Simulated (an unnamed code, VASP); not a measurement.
# SnS2 (Berndtite-2T) in two plane-wave programs, part 2 of 2

Aim: how closely do two programs agree when they are given the same cell, functional and k mesh?  The cell comes out of the VASP series on this material, whose earlier steps may have relaxed, scaled or displaced it; both programs get it as it stands.

VASP 6.6.1 and the unnamed code.

So far. Step 3 (unnamed code: single point, PBE with D3(BJ)): The run ends at a pressure of 0.13 GPa, with forces up to 0.0021 eV/Å.

## 6. VASP: band structure, PBE with D3(BJ)

Level of this step: PBE with D3(BJ); plane waves and PAW (Sn_d, S) (VASP).

The same cell, functional, mesh and smearing now go to VASP, with its own data sets and cutoff.

File INCAR:

```
SYSTEM = SnS2
PREC = Accurate
ENCUT = 400
EDIFF = 1E-06
NELM = 100
ISMEAR = 0
SIGMA = 0.05
LREAL = .FALSE.
ALGO = Normal
GGA = PE
IVDW = 12
NBANDS = 26
LORBIT = 11
LWAVE = .FALSE.
LCHARG = .FALSE.
KPAR = 2
```

File POSCAR:

```
SnS2
1.0
    3.6656858516      0.0000000000      0.0000000000
   -1.8328429258      3.1745770698      0.0000000000
    0.0000000000      0.0000000000      5.8070659401
Sn S
1 2
Direct
    0.0000000000      0.0000000000      0.0000000000
    0.3333333333      0.6666666667      0.2547193894
    0.6666666667      0.3333333333      0.7452806106
```

File KPOINTS:

```
Automatic mesh
0
Gamma
8 8 5
0 0 0
```

File KPOINTS_OPT:

```
Line mode
16
Line-mode
Reciprocal
  0.00000000   0.00000000   0.00000000 GAMMA
  0.50000000   0.00000000   0.00000000 M

  0.50000000   0.00000000   0.00000000 M
  0.33333333   0.33333333   0.00000000 K

  0.33333333   0.33333333   0.00000000 K
  0.00000000   0.00000000   0.00000000 GAMMA

  0.00000000   0.00000000   0.00000000 GAMMA
  0.00000000   0.00000000   0.50000000 A

  0.00000000   0.00000000   0.50000000 A
  0.50000000   0.00000000   0.50000000 L

  0.50000000   0.00000000   0.50000000 L
  0.33333333   0.33333333   0.50000000 H

  0.33333333   0.33333333   0.50000000 H
  0.00000000   0.00000000   0.50000000 A

  0.50000000   0.00000000   0.50000000 L
  0.50000000   0.00000000   0.00000000 M

  0.33333333   0.33333333   0.00000000 K
  0.33333333   0.33333333   0.50000000 H
```

The projector-augmented-wave data sets are Sn_d and S (PBE family, release 64).

On the command line:

```console
> mpirun -np 2 vasp_std
```

Numbers of over 12 decimals in the logs are rounded to 6 here.

The log of the run:

```text
[banner, memory and clock lines left out]
running    2 mpi-ranks, on    1 nodes
[...]
LDA part: xc-table for (Slater+PW92), standard interpolation
 POSCAR, INCAR and KPOINTS ok, starting setup
[...]
entering main loop
       N       E                     dE             d eps       ncg     rms          rms(c)
DAV:   1     0.192012324577E+03    0.19201E+03   -0.10077E+04  2268   0.101E+03
DAV:   2     0.995507370238E+01   -0.18206E+03   -0.16997E+03  2282   0.316E+02
DAV:   3    -0.128652596826E+02   -0.22820E+02   -0.22465E+02  2544   0.921E+01
DAV:   4    -0.136308012504E+02   -0.76554E+00   -0.76441E+00  2540   0.182E+01
[...]
DAV:  10    -0.131477994649E+02    0.33473E-05   -0.28024E-04  2688   0.892E-02    0.630E-02
DAV:  11    -0.131478526105E+02   -0.53146E-04   -0.66160E-05  2308   0.424E-02    0.187E-02
DAV:  12    -0.131478525158E+02    0.94731E-07   -0.28181E-06  2606   0.949E-03
   1 F= -.14134257E+02 E0= -.14134257E+02  d E =-.370171E-20
 Start KPOINTS_OPT (optional k-point list driver)
k-point batch [1-40\144]
       N       E                     dE             ncg
DAV:   1     0.156962587217E+04   -0.22540E+05     2302
DAV:   2    -0.564458911664E+04   -0.72142E+04     2226
DAV:   3    -0.657355864577E+04   -0.92897E+03     2568
DAV:   4    -0.660502764650E+04   -0.31469E+02     2572
DAV:   5    -0.660584462446E+04   -0.81698E+00     2878
DAV:   6    -0.660586739307E+04   -0.22769E-01     2636
DAV:   7    -0.660586876575E+04   -0.13727E-02     3228
DAV:   8    -0.660586877720E+04   -0.11446E-04     2296
DAV:   9    -0.660586877779E+04   -0.59157E-06     2086
[...]
k-point batch [121-144\144]
       N       E                     dE             ncg
DAV:   1     0.951408504798E+04   -0.19422E+05     1344
DAV:   2     0.512346519717E+04   -0.43906E+04     1388
DAV:   3     0.457029898838E+04   -0.55317E+03     1542
DAV:   4     0.455148526264E+04   -0.18814E+02     1536
DAV:   5     0.455096787978E+04   -0.51738E+00     1770
DAV:   6     0.455095535483E+04   -0.12525E-01     1566
DAV:   7     0.455095469100E+04   -0.66383E-03     1924
DAV:   8     0.455095468614E+04   -0.48564E-05     1330
DAV:   9     0.455095468581E+04   -0.33534E-06     1204
```

Hardware: 2 MPI ranks of AMD EPYC 7R43 (Zen 3), shared host.

OUTCAR, selected parts (step 6):

```text
 Edisp (eV)   -0.98640

  Total       0.02666     0.02666    -0.01950     0.00000     0.00000     0.00000
  in kB       0.63198     0.63198    -0.46243     0.00000     0.00000     0.00000
  external pressure =        0.27 kB  Pullay stress =        0.00 kB

 POSITION                                       TOTAL-FORCE (eV/Angst)
 -----------------------------------------------------------------------------------
      0.00000      0.00000      0.00000         0.000000      0.000000      0.000000
     -0.00000      2.11638      1.47917        -0.000000      0.000000     -0.003649
      1.83284      1.05819      4.32789         0.000000     -0.000000      0.003649
 -----------------------------------------------------------------------------------
    total drift:                               -0.000000      0.000000      0.000000

  FREE ENERGIE OF THE ION-ELECTRON SYSTEM (eV)
  ---------------------------------------------------
  free  energy   TOTEN  =       -14.1342569775 eV

  energy  without entropy=      -14.1342569775  energy(sigma->0) =      -14.13425698

[... 1 part as in an earlier step ...]

[... 2 further parts left out ...]
[key lines of the parts left out:]
E-fermi :   5.1608
```

The run ends at a pressure of 0.03 GPa, with forces up to 0.0036 eV/Å.

## 7. Differences

Compared:

```tsv
quantity	unnamed code	VASP	difference
pressure (GPa)	0.13	0.03	+0.10
gap over the path points (eV)	1.280	1.286	-0.006
```

Levels at points of the path, from each program's valence-band top (eV; 4 filled, then empty):

```tsv
k (reciprocal lattice)	unnamed code	VASP
0.000 0.000 0.000	-0.74 -0.51 -0.51 -0.01 1.71 3.51 5.30	-0.73 -0.50 -0.50 -0.01 1.73 3.52 5.32
0.133 0.000 0.000	-1.33 -1.19 -0.26 -0.03 2.56 4.23 5.07	-1.32 -1.18 -0.25 -0.03 2.58 4.25 5.09
0.300 0.000 0.000	-2.64 -2.19 -0.42 -0.28 2.17 4.56 5.99	-2.63 -2.18 -0.42 -0.27 2.18 4.58 6.01
0.467 0.000 0.000	-2.89 -2.62 -1.16 -0.38 1.63 4.34 5.79	-2.89 -2.61 -1.16 -0.37 1.64 4.36 5.81
0.467 0.067 0.000	-2.85 -2.77 -1.20 -0.58 1.72 4.59 5.62	-2.85 -2.76 -1.20 -0.57 1.73 4.61 5.64
0.411 0.178 0.000	-3.27 -2.80 -1.36 -1.25 1.91 5.76 6.03	-3.26 -2.80 -1.35 -1.25 1.92 5.78 6.05
0.356 0.289 0.000	-3.56 -3.10 -1.67 -1.45 1.81 6.76 6.78	-3.55 -3.10 -1.67 -1.45 1.81 6.78 6.80
0.289 0.289 0.000	-3.50 -2.85 -1.82 -1.23 1.88 6.64 6.73	-3.50 -2.85 -1.82 -1.23 1.88 6.67 6.75
0.178 0.178 0.000	-3.46 -1.48 -1.37 -0.29 2.51 5.70 5.72	-3.46 -1.47 -1.36 -0.29 2.52 5.72 5.74
0.067 0.067 0.000	-1.54 -0.61 -0.52 0.00 2.45 4.20 4.95	-1.53 -0.60 -0.51 0.00 2.46 4.21 4.97
```

At this near-relaxed geometry the largest component of a force difference is 6 meV/Å. Among the levels compared (up to four filled and three empty ones at each point), filled levels agree within 11 meV and empty ones within 29 meV. The unnamed code's pressure holds a Pulay correction of 0.04 GPa; VASP's holds none.

## 8. Results

```
difference in gap on the k mesh (single point, PBE with D3(BJ))          : -0.0066 eV
difference in gap over the path points (band structure, PBE with D3(BJ)) : -0.0056 eV
```

The difference in gap on the k mesh is -0.0066 eV (single point, PBE with D3(BJ)), within the 0.08 eV picked in this series as the mark of a large difference. How closely two codes agree says nothing of how well the functional describes the real material.

[Lines on the potential files, build, host, timing and source positions are cut from VASP's logs without a mark.]

[Logs are printed without paths, hosts, clocks, repeated set-up lines and the standing remarks that a program may print on its own settings, such as how far it seeks lower states.]

[Hosts, paths, dates, database ids (printed as entryN), source tags and the programs' standing remarks are cut or masked in the printed files.]
